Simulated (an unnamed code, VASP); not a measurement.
**ZrO2 (Cubic zirconia) in two plane-wave programs**

Wanted: the spread between two codes on one cell, functional and k mesh. The cell is taken from a series of runs on this material, whose earlier steps may have relaxed, scaled, displaced or heated it; both programs get it as it stands.

Method: plane waves, with VASP 6.6.1 beside it; LDA, in the unnamed code.

## (1) Starting point

The structure is orthorhombic, space group Immm (No. 71). The conventional cell has a = 3.412 Å, b = 3.647 Å, c = 5.045 Å, α = 90.00°, β = 90.00°, γ = 90.00°. Nearest to O lie 4 Zr at 2.14 to 2.20 Å. Nearest to Zr lie 8 O at 2.14 to 2.20 Å. Farther neighbours and most contacts between anions are not listed.

## (2) VASP: zone-centre phonons, LDA

Second derivatives magnify differences that forces hide, and they need a tight electronic threshold.

Lines of VASP's logs that name or quote its potential files are left out.

The input, INCAR:

```
SYSTEM = ZrO2
PREC = Accurate
ENCUT = 600
EDIFF = 1E-08
NELM = 120
ISMEAR = 0
SIGMA = 0.01
LREAL = .FALSE.
ALGO = Normal
GGA = PW92
NBANDS = 18
LASPH = .TRUE.
LORBIT = 11
LWAVE = .FALSE.
LCHARG = .FALSE.
ISIF = 2
IBRION = 8
GGA_COMPAT = .FALSE.
EFERMI = MIDGAP
KPAR = 2
```

The input, POSCAR:

```
ZrO2
1.0
   -0.0829390217      2.4956464182      2.5225103320
    2.4956464182     -0.0829390217      2.5225103320
    2.4127073965      2.4127073965      0.0000000000
O Zr
2 1
Direct
    0.2555228484      0.2555228484      0.2444771516
    0.7444771516      0.7444771516      0.7555228484
    0.0000000000      0.0000000000      0.0000000000
```

The input, KPOINTS:

```
Automatic mesh
0
Gamma
8 8 8
0 0 0
```

PAW data sets: O and Zr_sv (LDA family, release 64).

Launch:

```sh
mpirun -np 2 vasp_std
```

Numbers of over 12 decimals in the logs are rounded to 6 here.

The program printed:

```text
[banner, memory and clock lines left out]
running    2 mpi-ranks, on    1 nodes
 distrk:  each k-point on    1 cores,    2 groups
 distr:  one band on    1 cores,    1 groups

 POSCAR found type information on POSCAR O Zr
 POSCAR found :  2 types and       3 ions
|                                                                             |
|               ----> ADVICE to this user running VASP <----                  |
|                                                                             |
|     You enforced a specific xc type in the INCAR file but a different       |
|     [... a line on the potential file left out ...]
|     I HOPE YOU KNOW WHAT YOU ARE DOING!                                     |
|                                                                             |

 LDA part: xc-table for (Slater(with rela. corr.)+PW92), standard interpolation
 POSCAR, INCAR and KPOINTS ok, starting setup
 FFT: planning ... GRIDC
 FFT: planning ... GRID_SOFT
 FFT: planning ... GRID
 WAVECAR not read
 entering main loop
       N       E                     dE             d eps       ncg     rms          rms(c)
DAV:   1     0.204404221480E+03    0.20440E+03   -0.15703E+04  3420   0.154E+03
DAV:   2    -0.272087617107E+02   -0.23161E+03   -0.22484E+03  4182   0.384E+02
DAV:   3    -0.370674023382E+02   -0.98586E+01   -0.98158E+01  4414   0.773E+01
DAV:   4    -0.374401939581E+02   -0.37279E+00   -0.37256E+00  4846   0.115E+01
DAV:   5    -0.374458069267E+02   -0.56130E-02   -0.56127E-02  4378   0.148E+00    0.272E+01
DAV:   6    -0.314903261178E+02    0.59555E+01   -0.24473E+01  3572   0.414E+01    0.100E+01
DAV:   7    -0.314041526085E+02    0.86174E-01   -0.13026E+00  4578   0.842E+00    0.786E+00
DAV:   8    -0.313476556925E+02    0.56497E-01   -0.24215E-01  3504   0.460E+00    0.134E+00
DAV:   9    -0.313420829401E+02    0.55728E-02   -0.34255E-02  3876   0.141E+00    0.500E-01
DAV:  10    -0.313421101927E+02   -0.27253E-04   -0.42554E-03  3624   0.665E-01    0.254E-01
DAV:  11    -0.313420266816E+02    0.83511E-04   -0.82550E-04  3474   0.286E-01    0.629E-02
DAV:  12    -0.313420081453E+02    0.18536E-04   -0.88352E-05  3740   0.823E-02    0.112E-02
DAV:  13    -0.313420079939E+02    0.15135E-06   -0.22733E-06  4230   0.143E-02    0.431E-03
DAV:  14    -0.313420079368E+02    0.57107E-07   -0.22997E-07  4444   0.384E-03    0.417E-03
DAV:  15    -0.313420079180E+02    0.18794E-07   -0.47866E-08  3618   0.231E-03    0.487E-04
DAV:  16    -0.313420079177E+02    0.26739E-09   -0.51783E-09  1748   0.604E-04
   1 F= -.31342008E+02 E0= -.31342008E+02  d E =0.000000E+00
 Linear response reoptimize wavefunctions to high precision
DAV:   1    -0.313420079179E+02   -0.13688E-09   -0.35691E-09  3636   0.379E-04
DAV:   2    -0.313420079179E+02   -0.54570E-11   -0.74517E-11  1722   0.478E-05
 Linear response DOF=           4
 Linear response progress:
  Degree of freedom:   1/  4
       N       E                     dE             d eps       ncg     rms          rms(c)
RMM:   1    -0.372029822044E+00   -0.37203E+00    0.16246E-01 21711   0.357E+00
RMM:   2    -0.358207523532E+00    0.13822E-01   -0.10991E-02 17589   0.697E-01    0.221E-01
RMM:   3    -0.359673473689E+00   -0.14660E-02   -0.23911E-03 19392   0.262E-01    0.118E-01
RMM:   4    -0.361555422068E+00   -0.18819E-02   -0.90842E-04 18963   0.179E-01    0.238E-02
RMM:   5    -0.361676658418E+00   -0.12124E-03   -0.34349E-04 22734   0.651E-02    0.668E-03
RMM:   6    -0.361708165178E+00   -0.31507E-04   -0.47507E-05 23624   0.242E-02    0.450E-03
RMM:   7    -0.361691313579E+00    0.16852E-04   -0.98298E-06 23168   0.110E-02    0.127E-03
RMM:   8    -0.361703245708E+00   -0.11932E-04   -0.46314E-06 23767   0.508E-03    0.652E-04
RMM:   9    -0.361707999035E+00   -0.47533E-05   -0.27478E-06 24514   0.251E-03    0.257E-04
RMM:  10    -0.361706958472E+00    0.10406E-05   -0.25170E-06 24949   0.123E-03    0.365E-05
RMM:  11    -0.361706826403E+00    0.13207E-06   -0.12928E-06 25449   0.609E-04    0.429E-05
RMM:  12    -0.361707092590E+00   -0.26619E-06   -0.11085E-06 24859   0.306E-04    0.205E-05
RMM:  13    -0.361707062943E+00    0.29647E-07   -0.28586E-07 25740   0.161E-04    0.158E-05
RMM:  14    -0.361707068525E+00   -0.55818E-08   -0.35617E-07 25336   0.851E-05    0.125E-05
RMM:  15    -0.361707083789E+00   -0.15264E-07   -0.12533E-07 24748   0.459E-05    0.815E-06
RMM:  16    -0.361707111117E+00   -0.27328E-07   -0.10822E-07 23711   0.274E-05    0.126E-06
RMM:  17    -0.361707119178E+00   -0.80611E-08   -0.40302E-08 24339   0.151E-05    0.554E-07
 first order change of Fermi-energy   0.52631E-04
 force on displaced ion       1 direction 1 : -12.176  -0.588  -0.003
 Linear response progress:
  Degree of freedom:   2/  4
       N       E                     dE             d eps       ncg     rms          rms(c)
RMM:   1    -0.371814302559E+00   -0.37181E+00    0.16632E-01  7725   0.357E+00
RMM:   2    -0.358284338043E+00    0.13530E-01   -0.11040E-02  6382   0.695E-01    0.234E-01
RMM:   3    -0.359737040913E+00   -0.14527E-02   -0.24661E-03  6823   0.266E-01    0.126E-01
RMM:   4    -0.361620608028E+00   -0.18836E-02   -0.93015E-04  6725   0.181E-01    0.263E-02
RMM:   5    -0.361732565741E+00   -0.11196E-03   -0.34528E-04  8026   0.653E-02    0.106E-02
RMM:   6    -0.361770038817E+00   -0.37473E-04   -0.45327E-05  8140   0.252E-02    0.467E-03
RMM:   7    -0.361769864104E+00    0.17471E-06   -0.11355E-05  8338   0.112E-02    0.282E-03
RMM:   8    -0.361766853369E+00    0.30107E-05   -0.39650E-06  8084   0.557E-03    0.721E-04
RMM:   9    -0.361766961075E+00   -0.10771E-06   -0.63794E-06  8537   0.267E-03    0.462E-04
RMM:  10    -0.361767713419E+00   -0.75234E-06   -0.33495E-06  8491   0.135E-03    0.880E-05
RMM:  11    -0.361767055669E+00    0.65775E-06   -0.24086E-06  8592   0.712E-04    0.688E-05
RMM:  12    -0.361767275281E+00   -0.21961E-06   -0.13526E-06  8581   0.380E-04    0.301E-05
RMM:  13    -0.361767356197E+00   -0.80916E-07   -0.80001E-07  8860   0.199E-04    0.150E-05
RMM:  14    -0.361767396707E+00   -0.40510E-07   -0.39806E-07  8542   0.104E-04    0.526E-06
RMM:  15    -0.361767426543E+00   -0.29836E-07   -0.26278E-07  8668   0.570E-05    0.196E-06
RMM:  16    -0.361767412196E+00    0.14347E-07   -0.13731E-07  8435   0.308E-05    0.138E-06
RMM:  17    -0.361767418419E+00   -0.62236E-08   -0.92443E-08  8131   0.169E-05    0.344E-07
 first order change of Fermi-energy  -0.19459E+00
 force on displaced ion       1 direction 3 :  -0.000  -0.000 -11.887
 Linear response progress:
  Degree of freedom:   3/  4
       N       E                     dE             d eps       ncg     rms          rms(c)
RMM:   1    -0.709617384741E+00   -0.70962E+00    0.18427E+00  6619   0.122E+01
RMM:   2    -0.664559800969E+00    0.45058E-01   -0.10156E-01  8385   0.226E+00    0.207E-01
RMM:   3    -0.666493341433E+00   -0.19335E-02   -0.30243E-02 10141   0.656E-01    0.780E-02
RMM:   4    -0.668150104892E+00   -0.16568E-02   -0.88871E-03 13081   0.280E-01    0.436E-02
RMM:   5    -0.668479810331E+00   -0.32971E-03   -0.67608E-04 13087   0.100E-01    0.129E-02
RMM:   6    -0.668465600042E+00    0.14210E-04   -0.13842E-04 13572   0.438E-02    0.342E-03
RMM:   7    -0.668445361565E+00    0.20238E-04   -0.26424E-05 13705   0.201E-02    0.145E-03
RMM:   8    -0.668444234588E+00    0.11270E-05   -0.94691E-06 13846   0.978E-03    0.117E-03
RMM:   9    -0.668443612766E+00    0.62182E-06   -0.68438E-06 13349   0.561E-03    0.303E-04
RMM:  10    -0.668445039042E+00   -0.14263E-05   -0.51284E-06 13876   0.311E-03    0.197E-04
RMM:  11    -0.668445455913E+00   -0.41687E-06   -0.47645E-06 14060   0.196E-03    0.626E-05
RMM:  12    -0.668445718246E+00   -0.26233E-06   -0.33799E-06 14550   0.123E-03    0.740E-05
RMM:  13    -0.668444879501E+00    0.83874E-06   -0.29635E-06 13963   0.848E-04    0.995E-05
RMM:  14    -0.668446347158E+00   -0.14677E-05   -0.23236E-06 13589   0.601E-04    0.616E-05
[...]
RMM:  26    -0.668449659090E+00   -0.91532E-07   -0.26442E-07 11999   0.254E-05    0.308E-06
RMM:  27    -0.668449728518E+00   -0.69428E-07   -0.19944E-07 11989   0.203E-05    0.121E-06
RMM:  28    -0.668449769341E+00   -0.40823E-07   -0.17901E-07 11051   0.156E-05    0.527E-07
RMM:  29    -0.668449824730E+00   -0.55389E-07   -0.13605E-07 11255   0.134E-05    0.147E-06
RMM:  30    -0.668449840865E+00   -0.16135E-07   -0.12278E-07  8586   0.992E-06    0.157E-06
RMM:  31    -0.668449830312E+00    0.10553E-07   -0.94021E-08  7230   0.795E-06    0.991E-07
RMM:  32    -0.668449818404E+00    0.11908E-07   -0.84051E-08  7725   0.670E-06    0.351E-07
RMM:  33    -0.668449816075E+00    0.23292E-08   -0.64862E-08  7157   0.556E-06    0.224E-07
 first order change of Fermi-energy  -0.20908E-03
 force on displaced ion       3 direction 1 :  -6.774  -1.523   0.000
 Linear response progress:
  Degree of freedom:   4/  4
       N       E                     dE             d eps       ncg     rms          rms(c)
RMM:   1    -0.708863696877E+00   -0.70886E+00    0.18914E+00  4299   0.122E+01
RMM:   2    -0.664117760297E+00    0.44746E-01   -0.98740E-02  5282   0.221E+00    0.209E-01
RMM:   3    -0.666088739773E+00   -0.19710E-02   -0.31193E-02  6212   0.646E-01    0.782E-02
RMM:   4    -0.667819380916E+00   -0.17306E-02   -0.94322E-03  7816   0.273E-01    0.448E-02
RMM:   5    -0.668130541023E+00   -0.31116E-03   -0.63321E-04  7855   0.948E-02    0.183E-02
RMM:   6    -0.668105661194E+00    0.24880E-04   -0.12044E-04  7892   0.431E-02    0.275E-03
RMM:   7    -0.668092375704E+00    0.13285E-04   -0.18423E-05  7927   0.196E-02    0.244E-03
RMM:   8    -0.668079694472E+00    0.12681E-04   -0.17144E-05  8102   0.102E-02    0.547E-04
RMM:   9    -0.668081049752E+00   -0.13553E-05   -0.40657E-06  8247   0.529E-03    0.203E-04
RMM:  10    -0.668082910971E+00   -0.18612E-05   -0.19594E-06  8313   0.294E-03    0.168E-04
RMM:  11    -0.668082332287E+00    0.57868E-06   -0.32136E-06  8595   0.179E-03    0.298E-04
RMM:  12    -0.668082473808E+00   -0.14152E-06   -0.17130E-06  8218   0.112E-03    0.258E-04
RMM:  13    -0.668083163668E+00   -0.68986E-06   -0.16013E-06  8328   0.764E-04    0.197E-04
RMM:  14    -0.668084025864E+00   -0.86220E-06   -0.12562E-06  8289   0.524E-04    0.150E-04
[...]
RMM:  22    -0.668087180963E+00    0.42197E-07   -0.27949E-07  7277   0.484E-05    0.783E-06
RMM:  23    -0.668087267332E+00   -0.86369E-07   -0.21053E-07  7179   0.390E-05    0.611E-06
RMM:  24    -0.668087387046E+00   -0.11971E-06   -0.17246E-07  7134   0.326E-05    0.335E-06
RMM:  25    -0.668087436985E+00   -0.49938E-07   -0.13058E-07  7284   0.244E-05    0.219E-06
RMM:  26    -0.668087477201E+00   -0.40216E-07   -0.10605E-07  6585   0.191E-05    0.121E-06
RMM:  27    -0.668087524443E+00   -0.47242E-07   -0.77063E-08  6609   0.157E-05    0.293E-07
RMM:  28    -0.668087548207E+00   -0.23765E-07   -0.61635E-08  5631   0.121E-05    0.422E-07
RMM:  29    -0.668087541176E+00    0.70312E-08   -0.47022E-08  3975   0.933E-06    0.255E-07
 first order change of Fermi-energy  -0.19996E-04
 force on displaced ion       3 direction 3 :  -0.000  -0.000  -7.178
 Linear response finished
```

From OUTCAR (step 2):

```text
ion  position               nearest neighbor table
   1  0.256  0.256  0.244-   3 2.14   3 2.14   3 2.20   3 2.20
   2  0.744  0.744  0.756-   3 2.14   3 2.14   3 2.20   3 2.20
   3  0.000  0.000  0.000-   2 2.14   1 2.14   2 2.14   1 2.14   2 2.20   2 2.20   1 2.20   1 2.20

  LATTYP: Found a body centered orthorhombic cell.
 ALAT       =     3.4120835222
 B/A-ratio  =     1.0687518278
 C/A-ratio  =     1.4785747861

 Subroutine GETGRP returns: Found  8 space group operations
 (whereof  8 operations were pure point group operations)

The static configuration has the point symmetry D_2h.

 Found     95 irreducible k-points:

   k-points           NKPTS =     95   k-points in BZ     NKDIM =     95   number of bands    NBANDS=     18

   dimension x,y,z NGX =    28 NGY =   28 NGZ =   28
   dimension x,y,z NGXF=    56 NGYF=   56 NGZF=   56

   ENCUT  =  600.0 eV  44.10 Ry    6.64 a.u.   7.09  7.09  6.81*2*pi/ulx,y,z

   NELECT =      24.0000    total number of electrons

 k-points in reciprocal lattice and weights: Automatic mesh
   0.00000000  0.00000000  0.00000000       0.002
   0.12500000 -0.00000000  0.00000000       0.008
   0.25000000 -0.00000000  0.00000000       0.008
   0.37500000  0.00000000  0.00000000       0.008
   0.50000000 -0.00000000  0.00000000       0.004
   0.12500000  0.12500000  0.00000000       0.004
   0.25000000  0.12500000  0.00000000       0.008
   0.37500000  0.12500000  0.00000000       0.008
   0.50000000  0.12500000  0.00000000       0.008
[...]
0.25000000  0.25000000  0.50000000       0.004
  -0.25000000  0.25000000  0.50000000       0.004

 average (electrostatic) potential at core
       1 -67.1555       2 -67.1555       3 -74.8468

  Total        1.0769417      1.0769417      0.0672787      1.0363702      0.0000000      0.0000000
  in kB       54.9735332     54.9735332      3.4343055     52.9025230      0.0000000      0.0000000
  external PRESSURE =      37.7937906 kB  Pullay stress =       0.0000000 kB

  energy-cutoff  :      600.00
  volume of cell :       31.39
      direct lattice vectors                 reciprocal lattice vectors
    -0.082939022  2.495646418  2.522510332    -0.193904764  0.193904764  0.198215244
     2.495646418 -0.082939022  2.522510332     0.193904764 -0.193904764  0.198215244
     2.412707397  2.412707397  0.000000000     0.207236070  0.207236070 -0.198215244

 POSITION                                       TOTAL-FORCE (eV/Angst)
 -----------------------------------------------------------------------------------
      1.20635      1.20635      1.28912         0.000000      0.000000      0.010441
      3.61906      3.61906      3.75590        -0.000000     -0.000000     -0.010441
      0.00000      0.00000      0.00000         0.000000      0.000000      0.000000
 -----------------------------------------------------------------------------------
    total drift:                                0.000000      0.000000      0.000000

 Eigenvectors and eigenvalues of the dynamical matrix
 ----------------------------------------------------

   1 f  =   18.066946 THz   113.517967 2PiTHz  602.648435 cm-1    74.718849 meV
             X         Y         Z           dx          dy          dz
      1.206354  1.206354  1.289118     0.500000    0.500000    0.000000
      3.619061  3.619061  3.755903    -0.500000   -0.500000   -0.000000
      0.000000  0.000000  0.000000    -0.000000    0.000000    0.000000

   2 f  =   17.719005 THz   111.331791 2PiTHz  591.042381 cm-1    73.279883 meV
             X         Y         Z           dx          dy          dz
      1.206354  1.206354  1.289118    -0.500000    0.500000    0.000000
      3.619061  3.619061  3.755903     0.500000   -0.500000   -0.000000
      0.000000  0.000000  0.000000     0.000000    0.000000    0.000000

   3 f  =   17.558986 THz   110.326364 2PiTHz  585.704732 cm-1    72.618099 meV
             X         Y         Z           dx          dy          dz
      1.206354  1.206354  1.289118     0.000000    0.000000   -0.707107
      3.619061  3.619061  3.755903    -0.000000   -0.000000    0.707107
      0.000000  0.000000  0.000000     0.000000    0.000000    0.000000

   4 f  =    9.259494 THz    58.179118 2PiTHz  308.863482 cm-1    38.294174 meV
             X         Y         Z           dx          dy          dz
      1.206354  1.206354  1.289118     0.430331    0.430331   -0.000000
      3.619061  3.619061  3.755903     0.430331    0.430331   -0.000000
      0.000000  0.000000  0.000000    -0.360042   -0.360042    0.000000

   5 f  =    8.606630 THz    54.077051 2PiTHz  287.086275 cm-1    35.594146 meV
             X         Y         Z           dx          dy          dz
      1.206354  1.206354  1.289118     0.000000    0.000000    0.608437
      3.619061  3.619061  3.755903     0.000000    0.000000    0.608437
      0.000000  0.000000  0.000000     0.000000    0.000000   -0.509518

   6 f  =    7.357387 THz    46.227825 2PiTHz  245.416009 cm-1    30.427693 meV
             X         Y         Z           dx          dy          dz
      1.206354  1.206354  1.289118     0.430147   -0.430147   -0.000000
      3.619061  3.619061  3.755903     0.430147   -0.430147    0.000000
      0.000000  0.000000  0.000000    -0.360481    0.360481    0.000000

   7 f/i=    0.000799 THz     0.005020 2PiTHz    0.026652 cm-1     0.003304 meV
             X         Y         Z           dx          dy          dz
      1.206354  1.206354  1.289118     0.000000    0.000000   -0.360283
      3.619061  3.619061  3.755903     0.000000    0.000000   -0.360283
      0.000000  0.000000  0.000000     0.000000    0.000000   -0.860460

   8 f/i=    0.001705 THz     0.010714 2PiTHz    0.056879 cm-1     0.007052 meV
             X         Y         Z           dx          dy          dz
      1.206354  1.206354  1.289118     0.254898   -0.254898   -0.000000
      3.619061  3.619061  3.755903     0.254898   -0.254898   -0.000000
      0.000000  0.000000  0.000000     0.608320   -0.608320    0.000000

   9 f/i=    0.004537 THz     0.028508 2PiTHz    0.151342 cm-1     0.018764 meV
             X         Y         Z           dx          dy          dz
      1.206354  1.206354  1.289118     0.254588    0.254588    0.000000
      3.619061  3.619061  3.755903     0.254588    0.254588    0.000000
      0.000000  0.000000  0.000000     0.608580    0.608580    0.000000

 ELASTIC MODULI CONTR FROM IONIC RELAXATION (kBar)
 Direction    XX          YY          ZZ          XY          YZ          ZX
 --------------------------------------------------------------------------------
 XX         -34.7849    -34.7849    -21.5609   -110.5250      0.0000      0.0000
 YY         -34.7849    -34.7849    -21.5609   -110.5250      0.0000      0.0000
 ZZ         -21.5609    -21.5609    -13.3641    -68.5071      0.0000      0.0000
 XY        -110.5250   -110.5250    -68.5071   -351.1805      0.0000      0.0000
 YZ           0.0000      0.0000      0.0000      0.0000   -399.0188   -210.8948
 ZX           0.0000      0.0000      0.0000      0.0000   -210.8948   -413.3342
 --------------------------------------------------------------------------------
```

(Part 1 of 2 ends here.)

[Lines on the potential files, build, host, timing and source positions are cut from VASP's logs without a mark.]

[Logs are printed without paths, hosts, clocks, repeated set-up lines and the standing remarks that a program may print on its own settings, such as how far it seeks lower states.]

[Hosts, paths, dates, database ids (printed as entryN), source tags and the programs' standing remarks are cut or masked in the printed files.]

[VASP runs that did not converge can be left out without a line of their own.]
